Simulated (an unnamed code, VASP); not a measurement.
## Cross-check of BeTe between VASP and the unnamed code

Wanted: the spread between two codes on one cell, functional and k mesh. The cell is a member of a volume series, scaled by 0.97 from a relaxed one, so a pressure remains.

Main program and level: unnamed code; plane waves, with VASP 6.6.1 beside it; single point at LDA and single point at r2SCAN.

**1. The structure**

The structure is cubic, space group F-43m (No. 216). Conventional cell: a = 5.508 Å, b = 5.508 Å, c = 5.508 Å, α = 90.00°, β = 90.00°, γ = 90.00°. Nearest to Te lie 4 Be at 2.38 Å. Nearest to Be lie 4 Te at 2.38 Å. Farther neighbours and most contacts between anions are not listed.

As a file:

```xyz
2
Lattice="0.0000 2.7538 2.7538 2.7538 0.0000 2.7538 2.7538 2.7538 0.0000" Properties=species:S:1:pos:R:3 pbc="T T T"
Te    1.3769    1.3769    1.3769
Be    0.0000    0.0000    0.0000
```

**2. VASP: single point, LDA**

A single point gives forces, pressure and levels at one fixed geometry, so differences don't come from the geometry; what else differs is listed under the comparison.

Lines of VASP's logs that name or quote its potential files are left out.

The input asks for a relaxation, which ended at its first step since no free force or stress exceeded the threshold; so it serves as a single point.

Contents of INCAR:

```
SYSTEM = BeTe
PREC = Accurate
ENCUT = 500
EDIFF = 1E-07
NELM = 100
ISMEAR = 0
SIGMA = 0.03
LREAL = .FALSE.
ALGO = Normal
GGA = CA
NBANDS = 10
LORBIT = 11
LWAVE = .FALSE.
LCHARG = .FALSE.
KPAR = 4
IBRION = 2
NSW = 50
ISIF = 4
EDIFFG = -0.002
```

Contents of POSCAR:

```
BeTe
1.0
    0.0000000000      2.7538442905      2.7538442905
    2.7538442905      0.0000000000      2.7538442905
    2.7538442905      2.7538442905      0.0000000000
Te Be
1 1
Direct
    0.2500000000      0.2500000000      0.2500000000
    0.0000000000      0.0000000000      0.0000000000
```

Contents of KPOINTS:

```
Automatic mesh
0
Gamma
6 6 6
0 0 0
```

The projector-augmented-wave data sets are Te and Be (LDA family, release 64).

Launch:

```sh
$ mpirun -np 4 vasp_std
```

Numbers of over 12 decimals in the logs are rounded to 6 here.

The program printed:

```text
[banner, memory and clock lines left out]
running    4 mpi-ranks, on    1 nodes
 distrk:  each k-point on    1 cores,    4 groups
 distr:  one band on    1 cores,    1 groups

 POSCAR found type information on POSCAR TeBe
 POSCAR found :  2 types and       2 ions
 LDA part: xc-table for (Slater(with rela. corr.)+CA(PZ))
 , standard interpolation
 POSCAR, INCAR and KPOINTS ok, starting setup
 FFT: planning ... GRIDC
 FFT: planning ... GRID_SOFT
 FFT: planning ... GRID
 WAVECAR not read
 entering main loop
       N       E                     dE             d eps       ncg     rms          rms(c)
DAV:   1     0.178073234471E+02    0.17807E+02   -0.32901E+03   320   0.626E+02
DAV:   2    -0.803033506149E+01   -0.25838E+02   -0.24907E+02   436   0.927E+01
DAV:   3    -0.894932098225E+01   -0.91899E+00   -0.91784E+00   422   0.192E+01
DAV:   4    -0.895576695621E+01   -0.64460E-02   -0.64454E-02   400   0.192E+00
DAV:   5    -0.895585425746E+01   -0.87301E-04   -0.87300E-04   398   0.200E-01    0.465E+00
DAV:   6    -0.877196785205E+01    0.18389E+00   -0.21496E-01   366   0.183E+00    0.270E+00
DAV:   7    -0.871311863496E+01    0.58849E-01   -0.15590E-01   368   0.175E+00    0.511E-01
DAV:   8    -0.871215098938E+01    0.96765E-03   -0.71078E-03   350   0.492E-01    0.121E-01
DAV:   9    -0.871220949115E+01   -0.58502E-04   -0.22213E-04   374   0.102E-01    0.430E-02
DAV:  10    -0.871221337630E+01   -0.38851E-05   -0.25433E-05   352   0.249E-02    0.164E-02
DAV:  11    -0.871221317061E+01    0.20569E-06   -0.10352E-06   422   0.608E-03    0.961E-03
DAV:  12    -0.871221329150E+01   -0.12089E-06   -0.16429E-07   356   0.277E-03    0.308E-03
DAV:  13    -0.871221328899E+01    0.25161E-08   -0.66958E-09   206   0.443E-04
   1 F= -.87122133E+01 E0= -.87122133E+01  d E =-.871221E+01
 curvature:   0.00 expect dE= 0.000E+00 dE for cont linesearch  0.000E+00
 trial: gam= 0.00000 g(F)=  0.209E-46 g(S)=  0.153E-33 ort = 0.000E+00 (trialstep = 0.100E+01)
 search vector abs. value=  0.100E-09
 reached required accuracy - stopping structural energy minimisation
```

Hardware: 4 MPI ranks of AMD EPYC 7R43 (Zen 3), shared host.

Parts of OUTCAR (step 2):

```text
ion  position               nearest neighbor table
   1  0.250  0.250  0.250-   2 2.38   2 2.38   2 2.38   2 2.38
   2  0.000  0.000  0.000-   1 2.38   1 2.38   1 2.38   1 2.38

  LATTYP: Found a face centered cubic cell.
 ALAT       =     5.5076885810

 Subroutine GETGRP returns: Found 24 space group operations
 (whereof 24 operations were pure point group operations)

The static configuration has the point symmetry T_d .

 Found     16 irreducible k-points:

   k-points           NKPTS =     16   k-points in BZ     NKDIM =     16   number of bands    NBANDS=     10

   dimension x,y,z NGX =    28 NGY =   28 NGZ =   28
   dimension x,y,z NGXF=    56 NGYF=   56 NGZF=   56

   ENCUT  =  500.0 eV  36.75 Ry    6.06 a.u.   7.10  7.10  7.10*2*pi/ulx,y,z

   NELECT =       8.0000    total number of electrons

 k-points in reciprocal lattice and weights: Automatic mesh
   0.00000000  0.00000000  0.00000000       0.005
   0.16666667  0.00000000  0.00000000       0.037
   0.33333333  0.00000000  0.00000000       0.037
   0.50000000  0.00000000  0.00000000       0.019
   0.16666667  0.16666667  0.00000000       0.028
   0.33333333  0.16666667  0.00000000       0.111
   0.50000000  0.16666667  0.00000000       0.111
  -0.33333333  0.16666667  0.00000000       0.111
  -0.16666667  0.16666667  0.00000000       0.056
[...]
-0.33333333  0.33333333  0.16666667       0.111
  -0.33333333  0.50000000  0.16666667       0.056

 average (electrostatic) potential at core
       1 -88.9670       2 -31.3538

 E-fermi :   5.8676

 k-point     1 :       0.0000    0.0000    0.0000
  band No.  band energies     occupation
      1      -7.0524      2.00000
      2       5.7236      2.00000
      3       5.7236      2.00000
      4       5.7236      2.00000
      5       9.2468      0.00000
      6       9.2468      0.00000
      7       9.2468      0.00000
      8       9.9479      0.00000
      9      14.0044      0.00000
    ...

 k-point     2 :       0.1667    0.0000    0.0000
  band No.  band energies     occupation
      1      -6.7690      2.00000
      2       3.5891      2.00000
      3       5.2977      2.00000
      4       5.2977      2.00000
      5       9.2658      0.00000
      6       9.8366      0.00000
      7       9.8366      0.00000
      8      11.8466      0.00000
      9      14.5853      0.00000
    ...

 k-point     3 :       0.3333    0.0000    0.0000
  band No.  band energies     occupation
      1      -6.0496      2.00000
      2       0.9392      2.00000
      3       4.7056      2.00000
      4       4.7056      2.00000
      5       9.0490      0.00000
      6      10.2950      0.00000
      7      10.2950      0.00000
      8      13.4366      0.00000
      9      15.2672      0.00000
    ...

  Total        0.5355229      0.5355229      0.5355229     -0.0000000      0.0000000      0.0000000
  in kB       20.5418931     20.5418931     20.5418931     -0.0000000      0.0000000      0.0000000
  external PRESSURE =      20.5418931 kB  Pullay stress =       0.0000000 kB

  energy-cutoff  :      500.00
  volume of cell :       41.77
      direct lattice vectors                 reciprocal lattice vectors
     0.000000000  2.753844291  2.753844291    -0.181564369  0.181564369  0.181564369
     2.753844291  0.000000000  2.753844291     0.181564369 -0.181564369  0.181564369
     2.753844291  2.753844291  0.000000000     0.181564369  0.181564369 -0.181564369

 POSITION                                       TOTAL-FORCE (eV/Angst)
 -----------------------------------------------------------------------------------
      1.37692      1.37692      1.37692        -0.000000     -0.000000     -0.000000
      0.00000      0.00000      0.00000         0.000000      0.000000      0.000000
 -----------------------------------------------------------------------------------
    total drift:                                0.000000      0.000000      0.000000

  FREE ENERGIE OF THE ION-ELECTRON SYSTEM (eV)
  ---------------------------------------------------
  free  energy   TOTEN  =        -8.7122132890 eV

  energy  without entropy=       -8.7122132890  energy(sigma->0) =       -8.71221329

 reached required accuracy - stopping structural energy minimisation

 total charge
# of ion       s       p       d       tot
------------------------------------------
    1        1.336   2.185   0.040   3.560
    2        0.382   0.629   0.000   1.010
--------------------------------------------------
tot          1.717   2.813   0.040   4.571

[... 3 further parts left out ...]
```

CONTCAR:

```
BeTe
   1.00000000000000
     0.0000000000000000    2.7538442905000000    2.7538442905000000
     2.7538442905000000    0.0000000000000000    2.7538442905000000
     2.7538442905000000    2.7538442905000000    0.0000000000000000
  Te              Be
     1     1
Direct
     0.2500000000000000    0.2500000000000000    0.2500000000000000
     0.0000000000000000    0.0000000000000000    0.0000000000000000
```

**3. The unnamed code: single point, LDA**

The unnamed code runs on its default PAW (the set named soft_2) files.

The same cell, functional (in two slightly different forms), mesh and smearing now go to the unnamed code, which takes its cutoff from its data sets.

Contents of input.yaml:

```yaml
crystal:
  lattice:
    - [0.0, 2.75384429, 2.75384429]
    - [2.75384429, 0.0, 2.75384429]
    - [2.75384429, 2.75384429, 0.0]
  atoms:
    - { symbol: Te, position: [0.25, 0.25, 0.25] }
    - { symbol: Be, position: [0.0, 0.0, 0.0] }
hamiltonian:
  xc: lda
  pseudopotentials: { kind: paw }
kpoints:
  mp_grid: { grid: [6, 6, 6] }
scf:
  occupations: { method: gaussian, width: 0.03 }
  n_extra_bands: 4
output:
  forces: true
  stress: true
  eigenvalues: true
  write_density: true
  write_potential: true
  elf: true
  volumetric_format: npy
```

Launch:

```sh
$ dft run input.yaml --threads 2 --pin off --max-ram 4608MiB --backend cpu --events-out ev --progress --plain --runs-dir out
```

The program printed:

```text
scf.n_extra_bands = 4 over 9 filled bands (N_el = 18.0): the run solves 13 bands
Engine: dft, aarch64-unknown-linux-gnu
Pseudopotentials: kind: paw
Pseudopotential: Te, paw, valence charge 16, recommended cutoff 420 eV (normal), Te.paw
Pseudopotential: Be, paw, valence charge 2, recommended cutoff 420 eV (normal), Be.paw
Functional definition: SPW92
  exchange = slater_x
  correlation = pw_c
Crystal: 2 atoms, lattice volume = 41.768 Å³
Basis set: ecut = 420 eV, 869 PW (Γ)
Bands: 13, of which v1, the nominal top of the filled ones, is band 9 counted from 1 (8 counted from 0)
Symmetry: 24 space group operations
Space group: F-43m (ITA 216), of the structure as read, at distance tolerance 3.5e-5 Å
k-points: 16 of 216 (time reversal used)
Non-local potential: Te, projectors of the file, l = 0: 2, l = 1: 2, l = 2: 2, l = 3: 2
Non-local potential: Be, projectors of the file, l = 0: 2, l = 1: 2, l = 2: 1
PAW form: soft (Blöchl's): semilocal exchange-correlation on the pseudo side does not see the compensation charge
PAW frozen core: Te, regenerated for the run's functional, and the local potential with it (the file was generated under x = pbe(κ = 0.804, μ = 0.219515), c = pbe(β = 0.066725))
PAW frozen core: Be, regenerated for the run's functional, and the local potential with it (the file was generated under x = pbe(κ = 0.804, μ = 0.219515), c = pbe(β = 0.066725))
PAW one-centre angular grid: Te, 590 points (default); XC on 64 Gauss nodes
PAW one-centre angular grid: Be, 110 points (default); XC on 64 Gauss nodes
Initial density: superposition of atomic densities (neutral atoms: chi_scale 0, normalization atom), corrected by the library's trained network
Initial wavefunctions: pseudopotential atomic-orbital guess
Functional: x = slater, c = lda
SCF iter   1: F=—  HF=-6916.142170 eV  |F-HF|=—  |Δ(HF+E_count)|=         —  Δρ=4.86e-3  dr2=7.63e-3  ethr=1.77e-3  ⟨swp⟩=6.4  Hψ=1334  notcnv=0
preconditioner: auto → none  [insulator: Δε(μ)=1.756 eV  Ē_g=10.643 eV  σ=0.030 eV  W_gap=1.00  n_scr=14 (ndim 8)  ℏωp=16.3 eV  f_vac=0.007  D(μ)=0.00/eV (n_scr^D=0)  ε∞_Penn≈3.3]
SCF iter   2: F=—  HF=-6916.139517 eV  |F-HF|=—  |Δ(HF+E_count)|=   2.65e-3  Δρ=2.01e-3  dr2=6.52e-4  ethr=4.24e-5  ⟨swp⟩=2.3  Hψ=422  notcnv=0
SCF iter   3: F=—  HF=-6916.139186 eV  |F-HF|=—  |Δ(HF+E_count)|=   3.31e-4  Δρ=7.63e-4  dr2=1.07e-4  ethr=3.62e-6  ⟨swp⟩=2.0  Hψ=349  notcnv=0
SCF iter   4: F=—  HF=-6916.139173 eV  |F-HF|=—  |Δ(HF+E_count)|=   1.35e-5  Δρ=1.23e-4  dr2=4.00e-6  ethr=5.93e-7  ⟨swp⟩=1.9  Hψ=262  notcnv=0
SCF iter   5: F=—  HF=-6916.139172 eV  |F-HF|=—  |Δ(HF+E_count)|=   1.19e-6  Δρ=1.38e-5  dr2=8.24e-8  ethr=2.22e-8  ⟨swp⟩=2.6  Hψ=367  notcnv=0
SCF iter   6: F=-6916.139172 eV  HF=-6916.139172 eV  |F-HF|=7.09e-11  |Δ(HF+E_count)|=   1.73e-8  Δρ=1.04e-6  dr2=3.07e-10  ethr=4.58e-10  ⟨swp⟩=6.3  Hψ=1173  notcnv=0
SCF 1 converged in 6 iterations: F = -6916.139172 eV  dr2 = 3.07e-10
  greatest PAW one-centre occupation: 0.999 electrons in one spin orbital (limit 2), on the Te atom at site 0 (counted from 0), in its partial waves of l = 2
SCF converged after 6 iterations
Free energy (F): -6916.139172 eV
Harris-Foulkes:  -6916.139172 eV  (|F-HF|=7.09e-11)
Internal energy: -6916.139172 eV  (E = F + TS)
E sigma→0 (E₀):  -6916.139172 eV
Fermi energy:    8.937384 eV
--- Per-component energies (eV) ---
  E_band       = -258.504744
  E_kinetic    = 203.031886
  E_local      = -1320.401387  (includes V_loc(G=0)·N_el)
  E_nonlocal   = -299.161453
  E_hartree    = 834.914140
  E_xc         = -143.690922
  E_vxc        = -126.085412  (∫ρ·V_xc dr)
  E_paw        = -4566.144395  (= ΣΔE_a)
  E_vpaw       = -385.716982  (= ΣTr[D̂ρ^β])
  E_aug_tail   = -0.000260  (compensation charges beyond the density's cutoff)
  E_ewald      = -1625.395729
  E_core_change = 0.708948  (= ΣΔE_core)
  E_smearing   = -0.000000  (= −TS)
  E_closure    = 0.000000  (closes the sum)
  Σ components = -6916.139172   (vs F -6916.139172, Δ=0.00e0)
--- Forces (eV/Å), atoms counted from 1 ---
  atom   1  Te     0.00000000    -0.00000000     0.00000000
  atom   2  Be     0.00000000    -0.00000000    -0.00000000
  max |Σ_I F_I| component: 3.56e-16 eV/Å
--- Stress (GPa, compression-positive) ---
        1.750614       0.000000      -0.000000
       -0.000000       1.750614       0.000000
       -0.000000       0.000000       1.750614
  P = ⅓ Tr σ = 1.7506 GPa (17.506 kbar)
--- Band table (eV; the first three rows and the last of 16) ---
  k-point 0: bands = [... 5 lower, -4.7269, 8.0749, 8.0749, 8.0749, 11.6372, 11.6372, 11.6372, 12.2612]
  k-point 1: bands = [... 5 lower, -4.4454, 5.9439, 7.6521, 7.6521, 11.6330, 12.2274, 12.2274, 14.1908]
  k-point 2: bands = [... 5 lower, -3.7322, 3.3023, 7.0630, 7.0630, 11.4114, 12.6929, 12.6929, 15.8130]
  k-point 15: bands = [... 5 lower, -2.6606, 3.0208, 4.3746, 4.6734, 11.6893, 12.3401, 15.5797, 15.9577]
```

Elapsed: 2.6 s, on 2 threads of Arm Neoverse N1, shared host; peak memory 0.28 GiB; 2.6 s of CPU time.

Reading the cycles: dr2 is the Hartree energy of the density residual (eV), the measure of convergence; HF is the Harris–Foulkes estimate of the energy, which meets the free energy F at convergence.

The run ends at a pressure of 1.75 GPa.

**4. Side by side**

Known differences besides the PAW data sets themselves: the two LDA forms differ slightly; the data sets hold 18 valence electrons in the unnamed code (default PAW (the set named soft_2) files) and 8 in VASP; the cutoff is 420 eV in the unnamed code and 500 eV in VASP; the unnamed code makes its cores anew for this functional, VASP keeps those of its LDA data sets. Total energies have different zeros and are not compared.

The two programs side by side:

| quantity | unnamed code | VASP | difference |
| --- | --- | --- | --- |
| pressure (GPa) | 1.75 | 2.05 | -0.30 |
| gap on the k mesh (eV) | 1.725 | 1.704 | +0.021 |

**5. Further runs**

An all-electron run, which needs no data sets, serves as referee.

| run | difference in gap on the k mesh (eV) |
| --- | --- |
| as above | 0.021 |
| unnamed code's all-electron LAPW method | 0.020 |

The further unnamed-code run took 8.6 s on 2 threads of Arm Neoverse N1, shared host.

**6. The unnamed code: single point, LDA**

A single point gives forces, pressure and levels at one fixed geometry, so differences don't come from the geometry; what else differs is listed under the comparison. The cell compared in this pair holds 44.35 Å³, against 41.77 Å³ for the pair before.

The cell is a member of a volume series, scaled by 1.03 from a relaxed one, so a pressure remains.

input.yaml, the sections that differ from step 3:

```yaml
crystal:
  lattice:
    - [0.0, 2.8094925, 2.8094925]
    - [2.8094925, 0.0, 2.8094925]
    - [2.8094925, 2.8094925, 0.0]
  atoms:
    - { symbol: Te, position: [0.25, 0.25, 0.25] }
    - { symbol: Be, position: [0.0, 0.0, 0.0] }
output:
  forces: true
  stress: true
  eigenvalues: true
# hamiltonian, kpoints, scf: as in step 3
```

The program printed:

```text
[...]
Crystal: 2 atoms, lattice volume = 44.352 Å³
Basis set: ecut = 420 eV, 893 PW (Γ)
Bands: 13, of which v1, the nominal top of the filled ones, is band 9 counted from 1 (8 counted from 0)
Symmetry: 24 space group operations
[...]
k-points: 16 of 216 (time reversal used)
[...]
--- Band table (eV; the first three rows and the last of 16) ---
  k-point 0: bands = [... 5 lower, -5.1512, 7.2406, 7.2406, 7.2406, 10.8527, 10.8527, 10.8527, 10.9786]
  k-point 1: bands = [... 5 lower, -4.8933, 5.2321, 6.8603, 6.8603, 10.6807, 11.3966, 11.3966, 12.9873]
  k-point 2: bands = [... 5 lower, -4.2498, 2.7639, 6.3178, 6.3178, 10.4177, 11.8595, 11.8595, 14.8940]
  k-point 15: bands = [... 5 lower, -3.3067, 2.4842, 3.8294, 4.1239, 10.8792, 11.5175, 14.5346, 14.8897]
[key lines of the parts left out:]
SCF converged after 6 iterations
Free energy (F): -6916.135483 eV
Fermi energy:    8.175487 eV
P = ⅓ Tr σ = -2.0200 GPa (-20.200 kbar)
```

It took 1.9 s on 2 threads; peak memory 0.27 GiB; 2 s of CPU time.

The run ends at a pressure of -2.02 GPa.

**7. VASP: single point, LDA**

The same cell, functional (in two slightly different forms), mesh and smearing now go to VASP, with its own data sets and cutoff.

The input asks for a relaxation, which ended at its first step since no free force or stress exceeded the threshold; so it serves as a single point.

INCAR is that of step 2.

Contents of POSCAR:

```
BeTe
1.0
    0.0000000000      2.8094925014      2.8094925014
    2.8094925014      0.0000000000      2.8094925014
    2.8094925014      2.8094925014      0.0000000000
Te Be
1 1
Direct
    0.2500000000      0.2500000000      0.2500000000
    0.0000000000      0.0000000000      0.0000000000
```

KPOINTS is that of step 2.

Launch:

```sh
$ mpirun -np 4 vasp_std
```

The program printed:

```text
[... set-up lines as in an earlier step ...]
 entering main loop
       N       E                     dE             d eps       ncg     rms          rms(c)
DAV:   1     0.183356360118E+02    0.18336E+02   -0.32796E+03   320   0.632E+02
DAV:   2    -0.780566224926E+01   -0.26141E+02   -0.25679E+02   426   0.858E+01
DAV:   3    -0.888782005453E+01   -0.10822E+01   -0.10810E+01   418   0.206E+01
DAV:   4    -0.889887319527E+01   -0.11053E-01   -0.11051E-01   386   0.238E+00
[...]
DAV:   9    -0.871293303796E+01   -0.53320E-04   -0.17503E-04   382   0.920E-02    0.309E-02
DAV:  10    -0.871293553714E+01   -0.24992E-05   -0.22001E-05   356   0.222E-02    0.128E-02
DAV:  11    -0.871293556616E+01   -0.29019E-07   -0.63983E-07   420   0.525E-03
   1 F= -.87129356E+01 E0= -.87129356E+01  d E =-.871294E+01
[...]
reached required accuracy - stopping structural energy minimisation
```

Hardware: 4 MPI ranks of AMD EPYC 7R43 (Zen 3), shared host.

From OUTCAR (step 7):

```text
  Total       -0.4917870     -0.4917870     -0.4917870     -0.0000000      0.0000000      0.0000000
  in kB      -17.7653607    -17.7653607    -17.7653607     -0.0000000      0.0000000      0.0000000
  external PRESSURE =     -17.7653607 kB  Pullay stress =       0.0000000 kB

 POSITION                                       TOTAL-FORCE (eV/Angst)
 -----------------------------------------------------------------------------------
      1.40475      1.40475      1.40475         0.000000      0.000000      0.000000
      0.00000      0.00000      0.00000        -0.000000     -0.000000     -0.000000
 -----------------------------------------------------------------------------------
    total drift:                                0.000000      0.000000      0.000000

  FREE ENERGIE OF THE ION-ELECTRON SYSTEM (eV)
  ---------------------------------------------------
  free  energy   TOTEN  =        -8.7129355662 eV

  energy  without entropy=       -8.7129355662  energy(sigma->0) =       -8.71293557

[... 2 parts as in an earlier step ...]

[... 2 further parts left out ...]
[key lines of the parts left out:]
E-fermi :   5.2225
```

**8. Comparison**

The two programs side by side:

| quantity | unnamed code | VASP | difference |
| --- | --- | --- | --- |
| pressure (GPa) | -2.02 | -1.78 | -0.24 |
| gap on the k mesh (eV) | 1.870 | 1.851 | +0.018 |

**9. Further runs**

An all-electron run, which needs no data sets, serves as referee.

| run | difference in gap on the k mesh (eV) |
| --- | --- |
| as above | 0.018 |
| unnamed code's all-electron LAPW method | 0.017 |

The further unnamed-code run took 7.7 s on 2 threads of Arm Neoverse N1, shared host.

(Part 1 of 2 ends here.)

[Lines on the potential files, build, host, timing and source positions are cut from VASP's logs without a mark.]

[Logs are printed without paths, hosts, clocks, repeated set-up lines and the standing remarks that a program may print on its own settings, such as how far it seeks lower states.]

[Hosts, paths, dates, database ids (printed as entryN), source tags and the programs' standing remarks are cut or masked in the printed files.]
